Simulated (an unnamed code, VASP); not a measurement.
# WO3: VASP beside the unnamed code, part 2 of 2

Wanted: the spread between two codes on one cell, functional and k mesh.

VASP 6.6.1 and the unnamed code.

So far. Step 2 (VASP: band structure, LDA, spin-orbit coupling): The run ends at a pressure of -14.30 GPa, with forces up to 0.27 eV/Å.

**3. The unnamed code: band structure, LDA, spin-orbit coupling**

Level of this step: the unnamed code beside VASP: Kohn-Sham DFT, plane waves, LDA, spin-orbit coupling (unnamed code).

The unnamed code runs on its fully relativistic PAW (standard-fr) files.

The same cell, functional (in two slightly different forms), mesh and smearing now go to the unnamed code, which takes its cutoff from its data sets.

The input, input.yaml:

```yaml
crystal:
  lattice:
    - [2.73908287, -2.74075247, 0.0]
    - [2.73908287, 2.74075247, 0.0]
    - [0.0, 0.0, 7.6975634]
  atoms:
    - { symbol: W, position: [0.5427626603, 0.4572373397, 0.75] }
    - { symbol: W, position: [0.4572373397, 0.5427626603, 0.25] }
    - { symbol: O, position: [0.5, 0.5, 0.5] }
    - { symbol: O, position: [0.5, 0.5, 0.0] }
    - { symbol: O, position: [0.4923503384, 0.0057351137, 0.25] }
    - { symbol: O, position: [0.9942648863, 0.5076496616, 0.25] }
    - { symbol: O, position: [0.5076496616, 0.9942648863, 0.75] }
    - { symbol: O, position: [0.0057351137, 0.4923503384, 0.75] }
hamiltonian:
  xc: lda
  pseudopotentials: { kind: paw_fr }
magnetization:
  noncollinear: true
  spin_orbit: true
kpoints:
  mp_grid: { grid: [4, 4, 2] }
  band_path:
    path:
      - [0.0, 0.0, 0.0]
      - [0.21416, 0.21416, 0.0]
      - [0.42831, 0.42831, 0.0]
      - [0.4997, 0.4997, 0.0]
      - [0.42831, 0.49974, 0.0]
      - [0.14277, 0.49991, 0.0]
      - [0.0, 0.5, 0.0]
      - [0.0, 0.5, 0.21429]
      - [0.0, 0.5, 0.42857]
      - [0.14277, 0.49991, 0.5]
      - [0.35693, 0.49978, 0.5]
      - [0.4997, 0.4997, 0.5]
      - [0.21416, 0.21416, 0.5]
      - [0.0, 0.0, 0.5]
      - [0.0, 0.0, 0.35714]
      - [0.0, 0.0, 0.14286]
      - [-0.07143, 0.07143, 0.0]
      - [-0.28571, 0.28571, 0.0]
      - [-0.5, 0.5, 0.0]
      - [-0.49974, 0.50026, 0.0]
      - [-0.4997, 0.5003, 0.07143]
      - [-0.4997, 0.5003, 0.28571]
      - [-0.4997, 0.5003, 0.5]
      - [-0.49983, 0.50017, 0.5]
      - [-0.49996, 0.50004, 0.5]
      - [-0.5, 0.5, 0.42857]
      - [-0.5, 0.5, 0.14286]
      - [0.0, 0.0, 0.5]
      - [-0.21429, 0.21429, 0.5]
      - [-0.5, 0.5, 0.5]
    npoints: 1
scf:
  occupations: { method: gaussian, width: 0.01 }
  n_extra_bands: 20
output:
  forces: true
  stress: true
  eigenvalues: true
  write_density: true
  write_potential: true
  elf: true
  volumetric_format: npy
```

Run with:

```
$ dft run input.yaml --threads 4 --pin off --max-ram 9216MiB --backend cpu --events-out ev --progress --plain --runs-dir out
```

Numbers of over 12 decimals in the logs are rounded to 6 here.

Log:

```text
scf.n_extra_bands = 20 over 64 filled bands (N_el = 64.0): the run solves 84 bands
Engine: dft, aarch64-unknown-linux-gnu
Pseudopotentials: kind: paw_fr
Pseudopotential: W, paw_fr, valence charge 14, recommended cutoff 420 eV (normal), W.paw#standard-fr
Pseudopotential: O, paw_fr, valence charge 6, recommended cutoff 420 eV (normal), O.paw#standard-fr
Functional definition: SPW92
  exchange = slater_x
  correlation = pw_c
non-collinear run that drives no moment, with spin-orbit: no starting moment large enough to seed its density (crystal.atoms[].spin), no starting occupations that ask for one, no magnetisation constraint and no magnetic field, so the semilocal B_xc is pinned to zero
Crystal: 8 atoms, lattice volume = 115.573 Å³
Basis set: ecut = 420 eV, 2281 PW (Γ)
Bands: 84, of which v1, the nominal top of the filled ones, is band 64 counted from 1 (63 counted from 0)
Symmetry: 8 space group operations + 8 with time reversal
Magnetic group: BNS 63.458 (UNI 556), of the structure as read, at distance tolerance 4.9e-5 Å
k-points: 14 of 32
Projection manifold: j_resolved (fully-relativistic pseudo-atomic orbitals)
Non-local potential: W, projectors of the file, l = 0: 3, l = 1: 4, l = 2: 4, l = 3: 2
Non-local potential: O, projectors of the file, l = 0: 2, l = 1: 4, l = 2: 2
PAW form: soft (Blöchl's): semilocal exchange-correlation on the pseudo side does not see the compensation charge
PAW frozen core: W, regenerated for the run's functional, and the local potential with it (the file was generated under x = pbe(κ = 0.804, μ = 0.219515), c = pbe(β = 0.066725))
PAW frozen core: O, regenerated for the run's functional, and the local potential with it (the file was generated under x = pbe(κ = 0.804, μ = 0.219515), c = pbe(β = 0.066725))
PAW one-centre angular grid: W, 590 points (default); XC on 64 Gauss nodes
PAW one-centre angular grid: O, 110 points (default); XC on 64 Gauss nodes
Initial density: superposition of atomic densities (chi_scale 0.1, normalization cell, long waves kept (reshape's long-wave potential 0.00 eV rms))
Initial wavefunctions: pseudopotential atomic-orbital guess
Functional: x = slater, c = lda
SCF iter   1: F=—  HF=-23643.702107 eV  |F-HF|=—  |Δ(HF+E_count)|=         —  Δρ=1.10e-1  dr2=1.42e1  dr2_m=0.00e0 (ungated)  ethr=3.10e-3  |M|=0.00e0 ∫|m|=0.00e0 μB  |m|>n=0.0e0 m-floor=0.0e0 τ_xc=0.0e0  β_m=0.30  ⟨swp⟩=6.1  Hψ=2817  notcnv=0  defer=46
preconditioner: auto → Resta (q_TF=auto, 2.472 Å⁻¹)  ε∞=4.4  [insulator: Δε(μ)=2.663 eV  Ē_g=12.937 eV  σ=0.010 eV  W_gap=1.00  n_scr=38 (ndim 8)  ℏωp=23.9 eV  f_vac=0.127  D(μ)=0.00/eV (n_scr^D=0)  ε∞_Penn≈4.4]
spin=Noncollinear: Resta preconditioning applied to the charge; magnetization (m_x, m_y, m_z) channels mix plain (no charge-response kernel on spin).
SCF iter   2: F=—  HF=-23640.754200 eV  |F-HF|=—  |Δ(HF+E_count)|=    2.95e0  Δρ=4.20e-2  dr2=1.43e0  dr2_m=0.00e0 (ungated)  ethr=3.10e-3  |M|=0.00e0 ∫|m|=0.00e0 μB  |m|>n=0.0e0 m-floor=0.0e0 τ_xc=0.0e0  β_m=0.35  ⟨swp⟩=3.0  Hψ=1106  notcnv=0  defer=184
SCF iter   3: F=—  HF=-23640.475106 eV  |F-HF|=—  |Δ(HF+E_count)|=   2.79e-1  Δρ=2.51e-2  dr2=3.69e-1  dr2_m=0.00e0 (ungated)  ethr=2.23e-3  |M|=0.00e0 ∫|m|=0.00e0 μB  |m|>n=0.0e0 m-floor=0.0e0 τ_xc=0.0e0  β_m=0.67  ⟨swp⟩=2.0  Hψ=796  notcnv=0  defer=184
SCF iter   4: F=—  HF=-23640.381351 eV  |F-HF|=—  |Δ(HF+E_count)|=   9.38e-2  Δρ=5.43e-3  dr2=3.78e-2  dr2_m=0.00e0 (ungated)  ethr=5.76e-4  |M|=0.00e0 ∫|m|=0.00e0 μB  |m|>n=0.0e0 m-floor=0.0e0 τ_xc=0.0e0  β_m=0.62  ⟨swp⟩=2.7  Hψ=907  notcnv=0  defer=184
SCF iter   5: F=—  HF=-23640.377228 eV  |F-HF|=—  |Δ(HF+E_count)|=   4.12e-3  Δρ=2.37e-3  dr2=7.66e-3  dr2_m=0.00e0 (ungated)  ethr=5.90e-5  |M|=0.00e0 ∫|m|=0.00e0 μB  |m|>n=0.0e0 m-floor=0.0e0 τ_xc=0.0e0  β_m=0.70  ⟨swp⟩=2.0  Hψ=916  notcnv=0  defer=188
SCF iter   6: F=—  HF=-23640.378412 eV  |F-HF|=—  |Δ(HF+E_count)|=   1.18e-3  Δρ=1.12e-3  dr2=2.28e-3  dr2_m=0.00e0 (ungated)  ethr=1.20e-5  |M|=0.00e0 ∫|m|=0.00e0 μB  |m|>n=0.0e0 m-floor=0.0e0 τ_xc=0.0e0  β_m=0.70  ⟨swp⟩=2.1  Hψ=812  notcnv=0  defer=188
SCF iter   7: F=—  HF=-23640.378823 eV  |F-HF|=—  |Δ(HF+E_count)|=   4.11e-4  Δρ=3.86e-4  dr2=2.75e-4  dr2_m=0.00e0 (ungated)  ethr=3.56e-6  |M|=0.00e0 ∫|m|=0.00e0 μB  |m|>n=0.0e0 m-floor=0.0e0 τ_xc=0.0e0  β_m=0.85  ⟨swp⟩=2.0  Hψ=749  notcnv=0  defer=188
SCF iter   8: F=—  HF=-23640.378967 eV  |F-HF|=—  |Δ(HF+E_count)|=   1.44e-4  Δρ=4.48e-5  dr2=2.21e-6  dr2_m=0.00e0 (ungated)  ethr=4.30e-7  |M|=0.00e0 ∫|m|=0.00e0 μB  |m|>n=0.0e0 m-floor=0.0e0 τ_xc=0.0e0  β_m=0.92  ⟨swp⟩=2.0  Hψ=674  notcnv=0  defer=188
SCF iter   9: F=—  HF=-23640.378747 eV  |F-HF|=—  |Δ(HF+E_count)|=   2.20e-4  Δρ=1.29e-5  dr2=2.89e-7  dr2_m=0.00e0 (ungated)  ethr=3.46e-9  |M|=0.00e0 ∫|m|=0.00e0 μB  |m|>n=0.0e0 m-floor=0.0e0 τ_xc=0.0e0  β_m=0.96  ⟨swp⟩=2.1  Hψ=828  notcnv=0  defer=188
SCF iter  10: F=-23640.378747 eV  HF=-23640.378747 eV  |F-HF|=2.35e-9  |Δ(HF+E_count)|=   1.16e-7  Δρ=1.27e-6  dr2=1.46e-9  dr2_m=0.00e0 (ungated)  ethr=1.56e-10  |M|=0.00e0 ∫|m|=0.00e0 μB  |m|>n=0.0e0 m-floor=0.0e0 τ_xc=0.0e0  ⟨swp⟩=16.4  Hψ=4561  notcnv=0
SCF 1 converged in 10 iterations: F = -23640.378747 eV  dr2 = 1.46e-9
  greatest PAW one-centre occupation: 1.000 electrons in one spin orbital (limit 2), on the W atom at site 1 (counted from 0), in its partial waves of l = 0
NSCF: frozen V_eff on 30 k-points
SCF converged after 10 iterations
Magnetization: |M| = 0.0000 μB,  M = (+0.0000, +0.0000, +0.0000) μB
Absolute magnetization: 0.0000 μB (∫|m|)
  site 0: m = (+0.0000, +0.0000, +0.0000) μB, |m| = 0.0000 μB  (R = 0.74 Å)
  site 1: m = (+0.0000, +0.0000, +0.0000) μB, |m| = 0.0000 μB  (R = 0.74 Å)
  site 2: m = (+0.0000, +0.0000, +0.0000) μB, |m| = 0.0000 μB  (R = 0.80 Å)
  site 3: m = (+0.0000, +0.0000, +0.0000) μB, |m| = 0.0000 μB  (R = 0.80 Å)
  site 4: m = (+0.0000, +0.0000, +0.0000) μB, |m| = 0.0000 μB  (R = 0.74 Å)
  site 5: m = (+0.0000, +0.0000, +0.0000) μB, |m| = 0.0000 μB  (R = 0.74 Å)
  site 6: m = (+0.0000, +0.0000, +0.0000) μB, |m| = 0.0000 μB  (R = 0.74 Å)
  site 7: m = (+0.0000, +0.0000, +0.0000) μB, |m| = 0.0000 μB  (R = 0.74 Å)
Free energy (F): -23640.378747 eV
Harris-Foulkes:  -23640.378747 eV  (|F-HF|=2.35e-9)
Internal energy: -23640.378747 eV  (E = F + TS)
E sigma→0 (E₀):  -23640.378747 eV
Fermi energy:    5.544724 eV
--- Per-component energies (eV) ---
  E_band       = -760.150235
  E_kinetic    = 1924.779168
  E_local      = -5547.253731  (includes V_loc(G=0)·N_el)
  E_nonlocal   = 295.415803
  E_hartree    = 2031.937515
  E_xc         = -953.909147
  E_vxc        = -1023.087673  (∫ρ·V_xc dr)
  E_paw        = -17537.836721  (= ΣΔE_a)
  E_vpaw       = -473.893610  (= ΣTr[D̂ρ^β])
  E_aug_tail   = 0.014999  (compensation charges beyond the density's cutoff)
  E_ewald      = -3854.693982
  E_core_change = 1.167348  (= ΣΔE_core)
  E_smearing   = -0.000000  (= −TS)
  E_closure    = 0.000000  (closes the sum)
  Σ components = -23640.378747   (vs F -23640.378747, Δ=0.00e0)
--- Forces (eV/Å), atoms counted from 1 ---
  atom   1  W      0.00000000    -0.42124843     0.00000000
  atom   2  W      0.00000000     0.42124843     0.00000000
  atom   3  O     -0.00000000     0.00000000     0.00000000
  atom   4  O     -0.00000000     0.00000000     0.00000000
  atom   5  O     -0.23343268    -0.24623278     0.00000000
  atom   6  O      0.23343268    -0.24623278     0.00000000
  atom   7  O      0.23343268     0.24623278     0.00000000
  atom   8  O     -0.23343268     0.24623278     0.00000000
  max |Σ_I F_I| component: 2.78e-17 eV/Å
--- Stress (GPa, compression-positive) ---
      -10.023064       0.000000       0.000000
        0.000000      -9.188981       0.000000
        0.000000       0.000000     -17.755881
  P = ⅓ Tr σ = -12.3226 GPa (-123.226 kbar)
--- Band table (eV; the first three rows and the last of 14) ---
  k-point 0: bands = [... 60 lower, 4.1418, 4.1418, 4.1622, 4.1622, 5.9655, 5.9655, 6.3384, 6.3384, ... 16 higher]
  k-point 1: bands = [... 60 lower, 3.7497, 3.7497, 3.7497, 3.7497, 7.0128, 7.0128, 7.0128, 7.0128, ... 16 higher]
  k-point 2: bands = [... 60 lower, 4.1465, 4.1465, 4.4922, 4.4922, 6.1575, 6.1575, 7.6602, 7.6602, ... 16 higher]
  k-point 13: bands = [... 60 lower, 4.8880, 4.8880, 4.8880, 4.8880, 9.3441, 9.3441, 9.3441, 9.3441, ... 16 higher]
```

Elapsed: 24 s, on 4 threads of Arm Neoverse V1, shared host; peak memory 0.98 GiB.

The column dr2 measures how far the density is from self-consistency, as an energy; F and HF (Harris–Foulkes) agree once it is small.

**4. Differences**

Known differences besides the potentials themselves: spin-orbit coupling enters by fully relativistic files in the unnamed code and inside the spheres in VASP; the two LDA forms differ slightly; the cutoff is 420 eV in the unnamed code and 440 eV in VASP; VASP's log shows a relativistic correction to its local exchange, the unnamed code's none. Total energies have different zeros and are not compared.

Compared:

```csv
quantity,unnamed code,VASP,difference
gap over the path points (eV),0.842,0.816,+0.025
```

Forces (eV/Å; atoms numbered as in POSCAR):

```csv
atom,"unnamed code x, y, z","VASP x, y, z"
W1,"0.000, -0.421, 0.000","0.000, -0.272, 0.000"
W2,"0.000, 0.421, 0.000","0.000, 0.272, 0.000"
O3,"0.000, 0.000, 0.000","0.000, 0.000, 0.000"
O4,"0.000, 0.000, 0.000","0.000, 0.000, 0.000"
O5,"-0.233, -0.246, 0.000","-0.116, -0.157, 0.000"
O6,"0.233, -0.246, 0.000","0.116, -0.157, 0.000"
O7,"0.233, 0.246, 0.000","0.116, 0.157, 0.000"
O8,"-0.233, 0.246, 0.000","-0.116, 0.157, 0.000"
```

Levels at points of the path, from each program's valence-band top (eV; 8 filled, then empty):

```csv
k (reciprocal lattice),unnamed code,VASP
0.000 0.000 0.000,-1.32 -1.32 -1.20 -1.20 -0.98 -0.98 -0.96 -0.96 0.84 0.84 1.21 1.21 1.96 1.96,-1.32 -1.32 -1.20 -1.20 -0.98 -0.98 -0.96 -0.96 0.82 0.82 1.19 1.19 1.93 1.93
0.214 0.214 0.000,-1.14 -1.14 -1.07 -1.07 -0.95 -0.95 -0.69 -0.69 2.15 2.15 2.38 2.38 2.91 2.91,-1.14 -1.14 -1.07 -1.07 -0.95 -0.95 -0.69 -0.69 2.13 2.13 2.36 2.36 2.89 2.89
0.428 0.428 0.000,-0.33 -0.33 -0.32 -0.32 -0.07 -0.07 -0.05 -0.05 3.56 3.56 3.90 3.90 4.80 4.80,-0.33 -0.33 -0.32 -0.32 -0.07 -0.07 -0.05 -0.05 3.55 3.55 3.88 3.88 4.79 4.79
0.500 0.500 0.000,-0.24 -0.24 -0.23 -0.23 -0.02 -0.02 0.00 0.00 3.68 3.68 4.03 4.03 4.96 4.96,-0.24 -0.24 -0.23 -0.23 -0.02 -0.02 0.00 0.00 3.66 3.66 4.01 4.01 4.95 4.95
0.428 0.500 0.000,-0.28 -0.28 -0.28 -0.28 -0.06 -0.06 -0.01 -0.01 3.61 3.61 3.98 3.98 4.88 4.88,-0.29 -0.29 -0.28 -0.28 -0.06 -0.06 -0.01 -0.01 3.59 3.59 3.96 3.96 4.87 4.87
0.143 0.500 0.000,-1.21 -1.21 -1.14 -1.14 -1.12 -1.12 -0.02 -0.02 1.70 1.70 3.81 3.81 4.04 4.04,-1.21 -1.21 -1.15 -1.15 -1.12 -1.12 -0.02 -0.02 1.68 1.68 3.80 3.80 4.03 4.03
0.000 0.500 0.000,-1.37 -1.37 -1.23 -1.23 -0.97 -0.97 -0.02 -0.02 1.05 1.05 3.80 3.80 3.99 3.99,-1.37 -1.37 -1.23 -1.23 -0.97 -0.97 -0.02 -0.02 1.02 1.02 3.79 3.79 3.98 3.98
0.000 0.500 0.214,-1.44 -1.44 -1.28 -1.28 -1.14 -1.14 -0.11 -0.11 1.52 1.52 3.79 3.79 3.89 3.89,-1.44 -1.44 -1.28 -1.28 -1.14 -1.14 -0.11 -0.11 1.50 1.50 3.78 3.78 3.87 3.87
0.000 0.500 0.429,-1.65 -1.65 -1.61 -1.61 -0.67 -0.67 -0.39 -0.39 2.45 2.45 3.08 3.08 4.00 4.00,-1.65 -1.65 -1.61 -1.61 -0.67 -0.67 -0.39 -0.39 2.43 2.43 3.06 3.06 3.98 3.98
0.143 0.500 0.500,-1.18 -1.18 -1.17 -1.17 -0.51 -0.51 -0.51 -0.51 2.98 2.98 3.00 3.00 4.04 4.04,-1.18 -1.18 -1.17 -1.17 -0.51 -0.51 -0.51 -0.51 2.97 2.97 2.98 2.98 4.02 4.02
```

The forces differ by 74 meV/Å r.m.s., which is 66.0 % of the r.m.s. force of 0.11 eV/Å (both taken over all components). Among the levels compared at these points, filled levels agree within 6 meV and empty ones within 28 meV. Not compared: the pressure (VASP's GW data sets at this cutoff don't carry it).

**5. Further runs**

Further runs change the set-up of one program: the unnamed code's method, potentials or start, or VASP's data sets, cutoff or form of LDA. The table gives the unnamed code less VASP for each quantity, since a change that brings one quantity closer may part another.

```csv
run,r.m.s. force difference (meV/Å),gap over the path points (eV)
as above,74,0.025
cores kept as stored,68,0.026
```

The further unnamed-code run took 24 s on 4 threads of Arm Neoverse V1, shared host.

**6. Results**

- r.m.s. force difference (band structure, LDA, spin-orbit coupling): 74 meV/Å

What this shows: The r.m.s. force difference is 74 meV/Å (band structure, LDA, spin-orbit coupling), beyond the 12 meV/Å picked in this series as the mark of a large difference. For band structure, LDA, spin-orbit coupling, no further run moves any of the tabulated differences by more than a quarter of its size. 8 further runs of this series are not shown here. How closely two codes agree says nothing of how well the functional describes the real material.

[Lines on the potential files, build, host, timing and source positions are cut from VASP's logs without a mark.]

[Logs are printed without paths, hosts, clocks, repeated set-up lines and the standing remarks that a program may print on its own settings, such as how far it seeks lower states.]

[Hosts, paths, dates, database ids (printed as entryN), source tags and the programs' standing remarks are cut or masked in the printed files.]
